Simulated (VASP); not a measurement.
# KP2Ru2 (I4/mmm) in VASP: further runs

The runs below take KP2Ru2 through single point, with PBEsol.

All numbers are computed with VASP 6.6.1; they aren't measurements. Logs are shortened: lines on timing, memory, paths and dates and some standing lists are left out, and cuts for length are marked.

**1. The cell of the first run**

The structure is tetragonal, space group I4/mmm (No. 139). Conventional cell: a = 3.972 Å, b = 3.972 Å, c = 10.881 Å, α = 90.00°, β = 90.00°, γ = 90.00°. Within 4.2 Å of K (site symmetry 4/mmm) lie 10 P at 3.23 to 3.85 Å and 8 Ru at 3.37 Å and 4 K at 3.97 Å. P (site symmetry 4mm) has 4 Ru at 2.28 Å within 3.0 Å. Within 3.0 Å of Ru (site symmetry -4m2) lie 4 P at 2.28 Å and 4 Ru at 2.81 Å.

**2. Single point, PBEsol (17.17 Å³/atom)**

Input file INCAR:

```
SYSTEM = KP2Ru2
PREC = Accurate
ENCUT = 520
EDIFF = 1E-6
ISMEAR = 0
SIGMA = 0.1
LREAL = .False.
LASPH = .True.
NELM = 80
ALGO = Normal
ISIF = 2
LWAVE = .False.
LCHARG = .True.
GGA = PS
LELF = .True.
LVHAR = .True.
NBANDS = 32
```

Input file KPOINTS:

```
Automatic mesh
0
Gamma
  12 12 12
  0 0 0
```

Input file POSCAR:

```
KP2Ru2
1.0
   -1.9859606029      1.9859606029      5.4407330705
    1.9859606029     -1.9859606029      5.4407330705
    1.9859606029      1.9859606029     -5.4407330705
K P Ru
1 2 2
Direct
    0.0000000000      0.0000000000      0.0000000000
    0.3536931885      0.3536931885      0.0000000000
    0.6463068115      0.6463068115      0.0000000000
    0.7500000000      0.2500000000      0.5000000000
    0.2500000000      0.7500000000      0.5000000000
```

Potentials or basis: VASP PAW PBE potentials, release 64 (K_sv, P, Ru_pv).

Run with:

```bash
> cat potpaw_PBE.64/K_sv/POTCAR potpaw_PBE.64/P/POTCAR potpaw_PBE.64/Ru_pv/POTCAR > POTCAR
> mpirun -np 1 vasp_std > vasp.out
```

OUTCAR:

```text
SYSTEM = KP2Ru2
   PREC = Accurate
   ENCUT = 520
   EDIFF = 1E-6
   ISMEAR = 0
   LREAL = .False.
   LASPH = .True.
   NELM = 80
   ISIF = 2
   GGA = PS

 ion  position               nearest neighbor table
   1  0.000  0.000  0.000-   3 3.23   3 3.23   3 3.23   2 3.23   3 3.23   2 3.23   2 3.23   2 3.23
                             5 3.37   4 3.37   5 3.37   4 3.37   4 3.37   4 3.37   5 3.37   5 3.37
   2  0.354  0.354  0.000-   4 2.28   5 2.28   5 2.28   4 2.28   1 3.23   1 3.23   1 3.23   1 3.23

   3  0.646  0.646  0.000-   5 2.28   4 2.28   4 2.28   5 2.28   1 3.23   1 3.23   1 3.23   1 3.23

   4  0.750  0.250  0.500-   2 2.28   3 2.28   2 2.28   3 2.28   5 2.81   5 2.81   5 2.81   5 2.81
                             1 3.37   1 3.37   1 3.37   1 3.37
   5  0.250  0.750  0.500-   2 2.28   3 2.28   2 2.28   3 2.28   4 2.81   4 2.81   4 2.81   4 2.81
                             1 3.37   1 3.37   1 3.37   1 3.37

  LATTYP: Found a body centered tetragonal cell.
 ALAT       =     3.9719212058
 C/A-ratio  =     2.7395976851

  Lattice vectors:

 A1 = (  -1.9859606029,   1.9859606029,   5.4407330705)
 A2 = (   1.9859606029,  -1.9859606029,   5.4407330705)
 A3 = (   1.9859606029,   1.9859606029,  -5.4407330705)

Analysis of symmetry for initial positions (statically):
=====================================================================
 Subroutine PRICEL returns:
 Original cell was already a primitive cell.

 Routine SETGRP: Setting up the symmetry group for a
 body centered tetragonal supercell.

 Subroutine GETGRP returns: Found 16 space group operations
 (whereof 16 operations were pure point group operations)
 out of a pool of 16 trial point group operations.

The static configuration has the point symmetry D_4h.

Analysis of symmetry for dynamics (positions and initial velocities):
=====================================================================
 Subroutine PRICEL returns:
 Original cell was already a primitive cell.

 Routine SETGRP: Setting up the symmetry group for a
 body centered tetragonal supercell.

 Subroutine GETGRP returns: Found 16 space group operations
 (whereof 16 operations were pure point group operations)
 out of a pool of 16 trial point group operations.

The dynamic configuration has the point symmetry D_4h.

 Subroutine INISYM returns: Found 16 space group operations
 (whereof 16 operations are pure point group operations),
 and found     1 'primitive' translations

----------------------------------------------------------------------------------------

                                     Primitive cell

  volume of cell :      85.8339

  direct lattice vectors                    reciprocal lattice vectors
    -1.985960603  1.985960603  5.440733071     0.000000000  0.251767331  0.091899381
     1.985960603 -1.985960603  5.440733071     0.251767331  0.000000000  0.091899381
     1.985960603  1.985960603 -5.440733071     0.251767331  0.251767331  0.000000000

  length of vectors
     6.122879664  6.122879664  6.122879664     0.268015457  0.268015457  0.356052774

  position of ions in fractional coordinates (direct lattice)
     0.000000000  0.000000000  0.000000000
     0.353693189  0.353693189  0.000000000
     0.646306811  0.646306811  0.000000000
     0.750000000  0.250000000  0.500000000
     0.250000000  0.750000000  0.500000000

  ion indices of the primitive-cell ions
   primitive index   ion index
                 1           1
                 2           2
                 3           3
                 4           4
                 5           5

----------------------------------------------------------------------------------------

 KPOINTS: Automatic mesh

Automatic generation of k-mesh.
 Grid dimensions read from file:
 generate k-points for:   12   12   12

 Generating k-lattice:

  Cartesian coordinates                     Fractional coordinates (reciprocal lattice)
     0.000000000  0.020980611  0.007658282     0.083333333  0.000000000  0.000000000
     0.020980611  0.000000000  0.007658282     0.000000000  0.083333333  0.000000000
     0.020980611  0.020980611  0.000000000     0.000000000  0.000000000  0.083333333

  Length of vectors
     0.022334621  0.022334621  0.029671064

  Shift w.r.t. Gamma in fractional coordinates (k-lattice)
     0.000000000  0.000000000  0.000000000

 Subroutine IBZKPT returns following result:
 ===========================================

 Found    163 irreducible k-points:

 Following reciprocal coordinates:
            Coordinates               Weight
  0.000000  0.000000  0.000000      1.000000
  0.083333 -0.000000  0.000000      8.000000
  0.166667  0.000000  0.000000      8.000000
  0.250000 -0.000000  0.000000      8.000000
  0.333333 -0.000000  0.000000      8.000000
  0.416667 -0.000000  0.000000      8.000000
[... 16 lines left out ...]
  0.500000  0.166667  0.000000     16.000000
 -0.416667  0.166667 -0.000000     16.000000
 [... further k-points ...]
   k-points           NKPTS =    163   k-points in BZ     NKDIM =    163   number of bands    NBANDS=     32
   number of dos      NEDOS =    301   number of ions     NIONS =      5
   total plane-waves  NPLWV = 110592
   dimension x,y,z NGX =    48 NGY =   48 NGZ =   48
   dimension x,y,z NGXF=    96 NGYF=   96 NGZF=   96
   ions per type =               1   2   2
   NGX,Y,Z   is equivalent  to a cutoff of  13.03, 13.03, 13.03 a.u.
   NGXF,Y,Z  is equivalent  to a cutoff of  26.07, 26.07, 26.07 a.u.
 SYSTEM =  KP2Ru2
   PREC   = accura    normal or accurate (medium, high low for compatibility)
   ISTART =      0    job   : 0-new  1-cont  2-samecut
   ICHARG =      2    charge: 1-file 2-atom 10-const
   ISPIN  =      1    spin polarized calculation?
   LNONCOLLINEAR =      F non collinear calculations
   LSORBIT =      F    spin-orbit coupling
   LASPH  =      T    aspherical Exc in radial PAW
   ENCUT  =  520.0 eV  38.22 Ry    6.18 a.u.  11.38 11.38 11.38*2*pi/ulx,y,z
   NELM   =     80;   NELMIN=  2; NELMDL= -5     # of ELM steps
   EDIFF  = 0.1E-05   stopping-criterion for ELM
   LREAL  =      F    real-space projection
   EDIFFG = 0.1E-04   stopping-criterion for IOM
   NSW    =      0    number of steps for IOM
   IBRION =     -1    ionic relax: 0-MD 1-quasi-New 2-CG
   NFREE  =      0    steps in history (QN), initial steepest desc. (CG)
   ISIF   =      2    stress and relaxation
   ISYM   =      2    0-nonsym 1-usesym 2-fastsym
   POTIM  = 0.5000    time-step for ionic-motion
   TEBEG  =    0.0;   TEEND  =   0.0 temperature during run
   PSTRESS=    0.0 pullay stress
   NELECT =      47.0000    total number of electrons
   NUPDOWN=      -1.0000    fix difference up-down
   EMIN   =  10.00;   EMAX   =-10.00  energy-range for DOS
   EFERMI =   0.00;   METHOD = LEGACY
   ISMEAR =     0;   SIGMA  =   0.10  broadening in eV -4-tet -1-fermi 0-gaus
   EFERMI_NEDOS =   21; number of points for ismear=-14 and -15
   IALGO  =     38    algorithm
   IMIX   =      4    mixing-type and parameters
     AMIX     =   0.40;   BMIX     =  1.00
     AMIX_MAG =   1.60;   BMIX_MAG =  1.00
  volume/ion in A,a.u.               =      17.17       115.85
  Fermi-wavevector in a.u.,A,eV,Ry     =   1.339331  2.530968 24.406230  1.793807
  Thomas-Fermi vector in A             =   2.467731
   LORBIT       =      0    0 simple, 1 ext, 2 COOP (PROOUT), +10 PAW based schemes
   GGA     = PS    functional components
   LHFCALC =     F    Hartree Fock is set to
   AEXX    =    0.0000 exact exchange contribution
   IVDW    =     0    specifies the selected vdW correction
   LEPSILON=     F    determine dielectric tensor
   LRPA    =     F    only Hartree local field effects (RPA)
 non-spin polarized calculation
 Gauss-broadening in eV      SIGMA  =   0.10
  energy-cutoff  :      520.00
  volume of cell :       85.83
 maximum number of plane-waves:      2361
 NGX is ok and might be reduce to    48
   NGX = 23   NGY = 23   NGZ = 23

 number of electron      47.0000005 magnetization

 Free energy of the ion-electron system (eV)
  ---------------------------------------------------
  ext. energy  EPLUGINS =         0.00000000
  ---------------------------------------------------
  free energy    TOTEN  =       -35.90443965 eV

  energy without entropy =      -35.89431142  energy(sigma->0) =      -35.89937553

 E-fermi :   7.1664     XC(G=0): -11.2627

 val. band max:        7.1649034245   @ k =   0.1667   0.0000   0.0000
 cond. band min:       7.1692424060   @ k =  -0.2500  -0.4167   0.2500
 fundamental gap:      0.0043389816
 Fermi energy:         7.1664231798

 k-point     1 :       0.0000    0.0000    0.0000
  band No.  band energies     occupation
      1     -35.4854      2.00000
      2     -35.4854      2.00000
      3     -35.1338      2.00000
      4     -35.1338      2.00000
      5     -35.0909      2.00000
      6     -34.9992      2.00000
[... 24 lines left out ...]
     31      14.0424      0.00000
     32      14.5664      0.00000

 k-point     2 :       0.0833   -0.0000    0.0000
  band No.  band energies     occupation
      1     -35.4803      2.00000
      2     -35.4795      2.00000
      3     -35.1407      2.00000
      4     -35.1399      2.00000
      5     -35.0892      2.00000
      6     -35.0007      2.00000
[... 24 lines left out ...]
     31      14.1623      0.00000
     32      14.3407      0.00000
[... 733 lines left out ...]
     31      13.9708      0.00000
     32      14.1893      0.00000

 k-point    24 :      -0.4167    0.1667   -0.0000
  band No.  band energies     occupation
      1     -35.4648      2.00000
      2     -35.3872      2.00000
      3     -35.2487      2.00000
      4     -35.1690      2.00000
      5     -35.0539      2.00000
      6     -35.0334      2.00000
[... 24 lines left out ...]
     31      13.8438      0.00000
     32      14.2183      0.00000

 [... further k-points ...]

------------------------ aborting loop because EDIFF is reached ----------------------------------------

  FORCE on cell =-STRESS in cart. coord.  units (eV):
  Direction    XX          YY          ZZ          XY          YZ          ZX
  --------------------------------------------------------------------------------------
  -------------------------------------------------------------------------------------
  Total        3.0593071      3.0593071      3.0685242      0.0000000      0.0000000      0.0000000
  in kB       57.1051121     57.1051121     57.2771586      0.0000000      0.0000000      0.0000000
  external PRESSURE =      57.1624609 kB  Pullay stress =       0.0000000 kB

 VOLUME and BASIS-vectors are now :
 -----------------------------------------------------------------------------
  energy-cutoff  :      520.00
  volume of cell :       85.83
      direct lattice vectors                 reciprocal lattice vectors
    -1.985960603  1.985960603  5.440733071     0.000000000  0.251767331  0.091899381
     1.985960603 -1.985960603  5.440733071     0.251767331  0.000000000  0.091899381
     1.985960603  1.985960603 -5.440733071     0.251767331  0.251767331  0.000000000

 POSITION                                       TOTAL-FORCE (eV/Angst)
 -----------------------------------------------------------------------------------
      0.00000      0.00000      0.00000        -0.000000     -0.000000      0.000000
      0.00000      0.00000      3.84870         0.000000      0.000000      0.002983
      0.00000      0.00000      7.03277        -0.000000     -0.000000     -0.002983
      0.00000      1.98596      2.72037        -0.000000     -0.000000     -0.000000
      1.98596      0.00000      2.72037        -0.000000     -0.000000     -0.000000
 -----------------------------------------------------------------------------------
    total drift:                                0.000000     -0.000000      0.000000

  FREE ENERGIE OF THE ION-ELECTRON SYSTEM (eV)
  ---------------------------------------------------
  free  energy   TOTEN  =       -35.9044396493 eV

  energy  without entropy=      -35.8943114179  energy(sigma->0) =      -35.89937553
```

It took 24 min on 1 thread of Oxide Virtual Turin-like, shared host; peak memory 0.57 GiB.

What came out:

- Free energy: -35.9044 eV
- Pressure: 5.7 GPa
- Band gap on the k mesh: zero (an odd number of electrons rules out a gap without spin polarisation)

Forces in eV/Å, atoms in the order of the input:
```
K    0.000  0.000  0.000
P    0.000  0.000  0.003
P    0.000  0.000 -0.003
Ru   0.000  0.000  0.000
Ru   0.000  0.000  0.000
```

Caveat: the cell stands under pressure; the PAW data sets were made with another functional, which shifts forces and pressure a little.

**3. Single point, PBEsol (17.75 Å³/atom)**

This run uses another cell than the first one, of 17.75 Å³/atom.

Input file INCAR:

```
SYSTEM = KP2Ru2
  ALGO = Normal
  EDIFF = 1E-6
  ENCUT = 520
  GGA = PS
  ISIF = 2
  ISMEAR = 0
  LASPH = .TRUE.
  LCHARG = .FALSE.
  LREAL = .FALSE.
  LWAVE = .FALSE.
  NBANDS = 32
  NELM = 100
  PREC = Accurate
  SIGMA = 0.1
```

Input file KPOINTS:

```
k-points
0
G
  12 12 12
  0 0 0
```

Input file POSCAR:

```
KP2Ru2
1.0
   -1.9871518749      1.9871518749      5.6194689441
    1.9871518749     -1.9871518749      5.6194689441
    1.9871518749      1.9871518749     -5.6194689441
K P Ru
1 2 2
Direct
    0.0000000000      0.0000000000      0.0000000000
    0.3504499661      0.3504499661      0.0000000000
    0.6495500339      0.6495500339      0.0000000000
    0.7500000000      0.2500000000      0.5000000000
    0.2500000000      0.7500000000      0.5000000000
```

Potentials or basis: VASP PAW PBE potentials, release 64 (K_sv, P, Ru_pv).

Run with:

```bash
> cat potpaw_PBE.64/K_sv/POTCAR potpaw_PBE.64/P/POTCAR potpaw_PBE.64/Ru_pv/POTCAR > POTCAR
> mpirun -np 1 vasp_std > vasp.out
```

Wall time 28 min (1 thread of Oxide Virtual Turin-like, shared host); peak memory 0.59 GiB.

Results (log left out):

| Property | Result |
| --- | --- |
| Free energy | -35.9962 eV |
| Pressure | 4.2 GPa |
| Largest force | 0.008 eV/Å |
| Band gap on the k mesh | zero (an odd number of electrons rules out a gap without spin polarisation) |

Forces in eV/Å, atoms in the order of the input:
```
K    0.000  0.000  0.000
P    0.000  0.000  0.008
P    0.000  0.000 -0.008
Ru   0.000  0.000  0.000
Ru   0.000  0.000  0.000
```

Levels at points of the mesh, in eV from the Fermi level:
```csv
k point,band 22,band 23,band 24,band 25,band 26,band 27
"(0.00, 0.00, 0.00)",-0.15,0.55,0.55,1.70,3.41,3.72
"(0.50, 0.00, 0.00)",-2.03,-0.96,-0.37,2.62,2.67,2.89
"(0.50, 0.50, 0.00)",-0.64,-0.64,-0.41,-0.21,-0.18,1.96
"(0.50, 0.50, 0.50)",0.69,0.69,1.45,1.49,1.70,4.53
```

Caveat: the cell stands under pressure; the PAW data sets were made with another functional, which shifts forces and pressure a little.
